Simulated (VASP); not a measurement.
# LaPb3 (Pm-3m) in VASP: single point with r2SCAN

Aim: the single point of LaPb3 with r2SCAN.

All numbers are computed with VASP 6.6.1; they aren't measurements. Logs are shortened: lines on timing, memory, paths and dates and some standing lists are left out, and cuts for length are marked.

**1. The cell of the first run**

The structure is cubic, space group Pm-3m (No. 221). The conventional cell has a = 4.948 Å, b = 4.948 Å, c = 4.948 Å, α = 90.00°, β = 90.00°, γ = 90.00°. Within 4.6 Å of La (site symmetry m-3m) lie 12 Pb at 3.50 Å. Pb (site symmetry 4/mmm) has 4 La at 3.50 Å and 8 Pb at 3.50 Å within 4.6 Å.

**2. Single point, r2SCAN**

The input, POSCAR:

```
LaPb3
1.0
    4.9483160000      0.0000000000      0.0000000000
    0.0000000000      4.9483160000      0.0000000000
    0.0000000000      0.0000000000      4.9483160000
La Pb
1 3
Direct
    0.0000000000      0.0000000000      0.0000000000
    0.0000000000      0.5000000000      0.5000000000
    0.5000000000      0.5000000000      0.0000000000
    0.5000000000      0.0000000000      0.5000000000
```

The input, INCAR.step1:

```
PREC = Accurate
ENCUT = 520
ISMEAR = 0
SIGMA = 0.1
LREAL = False
LASPH = True
NELM = 100
NBANDS = 34
GGA = PE
ALGO = Normal
EDIFF = 1E-4
LWAVE = True
LCHARG = False
```

The input, INCAR.step2:

```
PREC = Accurate
ENCUT = 520
EDIFF = 1E-6
ISMEAR = 0
SIGMA = 0.1
LREAL = False
LASPH = True
NELM = 100
ALGO = Normal
ISIF = 2
LWAVE = False
LCHARG = True
METAGGA = R2SCAN
LMIXTAU = True
LELF = True
LVHAR = True
NBANDS = 34
ISTART = 1
```

The input, KPOINTS:

```
regular mesh
0
Gamma
  10 10 10
```

Potentials or basis: VASP PAW PBE potentials, release 64 (La, Pb_d).

Launch:

```
$ cat potpaw_PBE.64/La/POTCAR potpaw_PBE.64/Pb_d/POTCAR > POTCAR
$ cp INCAR.step1 INCAR
$ mpirun -np 1 vasp_std > vasp.out
$ cp INCAR.step2 INCAR
$ mpirun -np 1 vasp_std > vasp.out
```

OUTCAR:

```text
PREC = Accurate
   ENCUT = 520
   EDIFF = 1E-6
   ISMEAR = 0
   LREAL = False
   LASPH = True
   NELM = 100
   ISIF = 2
   METAGGA = R2SCAN
   ISTART = 1

 ion  position               nearest neighbor table
   1  0.000  0.000  0.000-   2 3.50   3 3.50   4 3.50   2 3.50   4 3.50   2 3.50   3 3.50   2 3.50
                             3 3.50   4 3.50   4 3.50   3 3.50
   2  0.000  0.500  0.500-   1 3.50   3 3.50   4 3.50   1 3.50   3 3.50   1 3.50   4 3.50   1 3.50
                             3 3.50   4 3.50   3 3.50   4 3.50
   3  0.500  0.500  0.000-   1 3.50   2 3.50   4 3.50   2 3.50   4 3.50   1 3.50   4 3.50   4 3.50
                             1 3.50   2 3.50   2 3.50   1 3.50
   4  0.500  0.000  0.500-   1 3.50   2 3.50   3 3.50   1 3.50   3 3.50   2 3.50   3 3.50   3 3.50
                             1 3.50   2 3.50   1 3.50   2 3.50

  LATTYP: Found a simple cubic cell.
 ALAT       =     4.9483160000

  Lattice vectors:

 A1 = (   4.9483160000,   0.0000000000,   0.0000000000)
 A2 = (   0.0000000000,   4.9483160000,   0.0000000000)
 A3 = (   0.0000000000,   0.0000000000,   4.9483160000)

Analysis of symmetry for initial positions (statically):
=====================================================================
 Subroutine PRICEL returns:
 Original cell was already a primitive cell.

 Routine SETGRP: Setting up the symmetry group for a
 simple cubic supercell.

 Subroutine GETGRP returns: Found 48 space group operations
 (whereof 48 operations were pure point group operations)
 out of a pool of 48 trial point group operations.

The static configuration has the point symmetry O_h .

Analysis of symmetry for dynamics (positions and initial velocities):
=====================================================================
 Subroutine PRICEL returns:
 Original cell was already a primitive cell.

 Routine SETGRP: Setting up the symmetry group for a
 simple cubic supercell.

 Subroutine GETGRP returns: Found 48 space group operations
 (whereof 48 operations were pure point group operations)
 out of a pool of 48 trial point group operations.

The dynamic configuration has the point symmetry O_h .

 Subroutine INISYM returns: Found 48 space group operations
 (whereof 48 operations are pure point group operations),
 and found     1 'primitive' translations

----------------------------------------------------------------------------------------

                                     Primitive cell

  volume of cell :     121.1636

  direct lattice vectors                    reciprocal lattice vectors
     4.948316000  0.000000000  0.000000000     0.202088953  0.000000000  0.000000000
     0.000000000  4.948316000  0.000000000     0.000000000  0.202088953  0.000000000
     0.000000000  0.000000000  4.948316000     0.000000000  0.000000000  0.202088953

  length of vectors
     4.948316000  4.948316000  4.948316000     0.202088953  0.202088953  0.202088953

  position of ions in fractional coordinates (direct lattice)
     0.000000000  0.000000000  0.000000000
     0.000000000  0.500000000  0.500000000
     0.500000000  0.500000000  0.000000000
     0.500000000  0.000000000  0.500000000

  ion indices of the primitive-cell ions
   primitive index   ion index
                 1           1
                 2           2
                 3           3
                 4           4

----------------------------------------------------------------------------------------

 KPOINTS: regular mesh

Automatic generation of k-mesh.
 Grid dimensions read from file:
 generate k-points for:   10   10   10

 Generating k-lattice:

  Cartesian coordinates                     Fractional coordinates (reciprocal lattice)
     0.020208895  0.000000000  0.000000000     0.100000000  0.000000000  0.000000000
     0.000000000  0.020208895  0.000000000     0.000000000  0.100000000  0.000000000
     0.000000000  0.000000000  0.020208895     0.000000000  0.000000000  0.100000000

  Length of vectors
     0.020208895  0.020208895  0.020208895

  Shift w.r.t. Gamma in fractional coordinates (k-lattice)
     0.000000000  0.000000000  0.000000000

 Subroutine IBZKPT returns following result:
 ===========================================

 Found     56 irreducible k-points:

 Following reciprocal coordinates:
            Coordinates               Weight
  0.000000  0.000000  0.000000      1.000000
  0.100000  0.000000  0.000000      6.000000
  0.200000  0.000000  0.000000      6.000000
  0.300000  0.000000  0.000000      6.000000
  0.400000  0.000000  0.000000      6.000000
  0.500000  0.000000  0.000000      3.000000
[... 16 lines left out ...]
  0.200000  0.100000  0.100000     24.000000
  0.300000  0.100000  0.100000     24.000000
 [... further k-points ...]
   k-points           NKPTS =     56   k-points in BZ     NKDIM =     56   number of bands    NBANDS=     34
   number of dos      NEDOS =    301   number of ions     NIONS =      4
   total plane-waves  NPLWV =  64000
   dimension x,y,z NGX =    40 NGY =   40 NGZ =   40
   dimension x,y,z NGXF=    80 NGYF=   80 NGZF=   80
   ions per type =               1   3
   NGX,Y,Z   is equivalent  to a cutoff of  13.44, 13.44, 13.44 a.u.
   NGXF,Y,Z  is equivalent  to a cutoff of  26.88, 26.88, 26.88 a.u.
 SYSTEM =  unknown system
   PREC   = accura    normal or accurate (medium, high low for compatibility)
   ISTART =      1    job   : 0-new  1-cont  2-samecut
   ICHARG =      0    charge: 1-file 2-atom 10-const
   ISPIN  =      1    spin polarized calculation?
   LNONCOLLINEAR =      F non collinear calculations
   LSORBIT =      F    spin-orbit coupling
   LASPH  =      T    aspherical Exc in radial PAW
   ENCUT  =  520.0 eV  38.22 Ry    6.18 a.u.   9.20  9.20  9.20*2*pi/ulx,y,z
   NELM   =    100;   NELMIN=  2; NELMDL=  0     # of ELM steps
   EDIFF  = 0.1E-05   stopping-criterion for ELM
   LREAL  =      F    real-space projection
   EDIFFG = 0.1E-04   stopping-criterion for IOM
   NSW    =      0    number of steps for IOM
   IBRION =     -1    ionic relax: 0-MD 1-quasi-New 2-CG
   NFREE  =      0    steps in history (QN), initial steepest desc. (CG)
   ISIF   =      2    stress and relaxation
   ISYM   =      2    0-nonsym 1-usesym 2-fastsym
   POTIM  = 0.5000    time-step for ionic-motion
   TEBEG  =    0.0;   TEEND  =   0.0 temperature during run
   PSTRESS=    0.0 pullay stress
   NELECT =      53.0000    total number of electrons
   NUPDOWN=      -1.0000    fix difference up-down
   EMIN   =  10.00;   EMAX   =-10.00  energy-range for DOS
   EFERMI =   0.00;   METHOD = LEGACY
   ISMEAR =     0;   SIGMA  =   0.10  broadening in eV -4-tet -1-fermi 0-gaus
   EFERMI_NEDOS =   21; number of points for ismear=-14 and -15
   IALGO  =     38    algorithm
   IMIX   =      4    mixing-type and parameters
     AMIX     =   0.40;   BMIX     =  1.00
     AMIX_MAG =   1.60;   BMIX_MAG =  1.00
  volume/ion in A,a.u.               =      30.29       204.41
  Fermi-wavevector in a.u.,A,eV,Ry     =   1.242728  2.348415 21.012463  1.544372
  Thomas-Fermi vector in A             =   2.377070
   LORBIT       =      0    0 simple, 1 ext, 2 COOP (PROOUT), +10 PAW based schemes
   METAGGA = R2SCAN    functional components
   LHFCALC =     F    Hartree Fock is set to
   AEXX    =    0.0000 exact exchange contribution
   IVDW    =     0    specifies the selected vdW correction
   LEPSILON=     F    determine dielectric tensor
   LRPA    =     F    only Hartree local field effects (RPA)
 non-spin polarized calculation
 Gauss-broadening in eV      SIGMA  =   0.10
  energy-cutoff  :      520.00
  volume of cell :      121.16
 maximum number of plane-waves:      3282
 NGX is ok and might be reduce to    40
   NGX = 19   NGY = 19   NGZ = 19

 number of electron      52.9999989 magnetization

 Free energy of the ion-electron system (eV)
  ---------------------------------------------------
  ext. energy  EPLUGINS =         0.00000000
  ---------------------------------------------------
  free energy    TOTEN  =      -200.78810862 eV

  energy without entropy =     -200.77822285  energy(sigma->0) =     -200.78316573

 E-fermi :   8.1125     XC(G=0): -11.0085

 val. band max:        8.0875363343   @ k =   0.3000   0.2000   0.2000
 cond. band min:       8.1393931690   @ k =   0.5000   0.4000   0.0000
 fundamental gap:      0.0518568347
 Fermi energy:         8.1125182390

 k-point     1 :       0.0000    0.0000    0.0000
  band No.  band energies     occupation
      1     -26.3395      2.00000
      2      -9.6512      2.00000
      3      -9.6512      2.00000
      4      -9.6512      2.00000
      5      -9.6120      2.00000
      6      -9.6120      2.00000
[... 26 lines left out ...]
     33       9.8489      0.00000
     34      10.0101      0.00000

 k-point     2 :       0.1000    0.0000    0.0000
  band No.  band energies     occupation
      1     -26.3392      2.00000
      2      -9.7132      2.00000
      3      -9.7036      2.00000
      4      -9.7036      2.00000
      5      -9.6102      2.00000
      6      -9.5798      2.00000
[... 26 lines left out ...]
     33       9.9752      0.00000
     34      10.0088      0.00000

 k-point     3 :       0.2000    0.0000    0.0000
  band No.  band energies     occupation
      1     -26.3384      2.00000
      2      -9.8046      2.00000
      3      -9.7778      2.00000
      4      -9.7778      2.00000
      5      -9.6052      2.00000
      6      -9.5401      2.00000
[... 26 lines left out ...]
     33      10.0298      0.00000
     34      10.0971      0.00000

 k-point     4 :       0.3000    0.0000    0.0000
  band No.  band energies     occupation
      1     -26.3375      2.00000
      2      -9.8874      2.00000
      3      -9.8415      2.00000
      4      -9.8415      2.00000
      5      -9.5987      2.00000
      6      -9.4932      2.00000
[... 26 lines left out ...]
     33      10.0542      0.00000
     34      10.1365      0.00000

 k-point     5 :       0.4000    0.0000    0.0000
  band No.  band energies     occupation
      1     -26.3368      2.00000
      2      -9.9443      2.00000
      3      -9.8834      2.00000
      4      -9.8834      2.00000
      5      -9.5932      2.00000
      6      -9.4506      2.00000
[... 621 lines left out ...]
 k-point    22 :       0.1000    0.1000    0.1000
  band No.  band energies     occupation
      1     -26.3386      2.00000
      2      -9.8245      2.00000
      3      -9.7196      2.00000
      4      -9.7196      2.00000
      5      -9.5954      2.00000
      6      -9.5775      2.00000
[... 26 lines left out ...]
     33      10.0724      0.00000
     34      10.0724      0.00000

 k-point    23 :       0.2000    0.1000    0.1000
  band No.  band energies     occupation
      1     -26.3379      2.00000
      2      -9.8854      2.00000
      3      -9.7801      2.00000
      4      -9.7576      2.00000
      5      -9.5799      2.00000
      6      -9.5688      2.00000
[... 26 lines left out ...]
     33      10.0869      0.00000
     34      10.1219      0.00000

 k-point    24 :       0.3000    0.1000    0.1000
  band No.  band energies     occupation
      1     -26.3370      2.00000
      2      -9.9305      2.00000
      3      -9.8351      2.00000
      4      -9.8286      2.00000
      5      -9.5782      2.00000
      6      -9.5222      2.00000
[... 26 lines left out ...]
     33      10.0671      0.00000
     34      10.1441      0.00000

 [... further k-points ...]

------------------------ aborting loop because EDIFF is reached ----------------------------------------

  FORCE on cell =-STRESS in cart. coord.  units (eV):
  Direction    XX          YY          ZZ          XY          YZ          ZX
  --------------------------------------------------------------------------------------
  -------------------------------------------------------------------------------------
  Total       -0.0380351     -0.0380351     -0.0380351     -0.0000000     -0.0000000      0.0000000
  in kB       -0.5029476     -0.5029476     -0.5029476     -0.0000000     -0.0000000      0.0000000
  external PRESSURE =      -0.5029476 kB  Pullay stress =       0.0000000 kB

 VOLUME and BASIS-vectors are now :
 -----------------------------------------------------------------------------
  energy-cutoff  :      520.00
  volume of cell :      121.16
      direct lattice vectors                 reciprocal lattice vectors
     4.948316000  0.000000000  0.000000000     0.202088953  0.000000000  0.000000000
     0.000000000  4.948316000  0.000000000     0.000000000  0.202088953  0.000000000
     0.000000000  0.000000000  4.948316000     0.000000000  0.000000000  0.202088953

 POSITION                                       TOTAL-FORCE (eV/Angst)
 -----------------------------------------------------------------------------------
      0.00000      0.00000      0.00000         0.000000      0.000000      0.000000
      0.00000      2.47416      2.47416         0.000000      0.000000      0.000000
      2.47416      2.47416      0.00000         0.000000      0.000000      0.000000
      2.47416      0.00000      2.47416         0.000000      0.000000      0.000000
 -----------------------------------------------------------------------------------
    total drift:                               -0.000000      0.000000     -0.000000

  FREE ENERGIE OF THE ION-ELECTRON SYSTEM (eV)
  ---------------------------------------------------
  free  energy   TOTEN  =      -200.7881086154 eV

  energy  without entropy=     -200.7782228539  energy(sigma->0) =     -200.78316573
```

Run time: 11 min. Hardware: 1 thread of AMD EPYC 9R45 (Zen 5), shared host; peak memory 0.38 GiB.

What came out:

* Free energy: -200.7881 eV
* Pressure: -0.1 GPa
* Band gap on the k mesh: zero (an odd number of electrons rules out a gap without spin polarisation)

Caveat: the PAW data sets were made with another functional, which shifts forces and pressure a little; spin-orbit coupling is left out, which moves the levels of the heavy elements.

The gap in the log of VASP goes by the Fermi energy; the results here count the filled bands.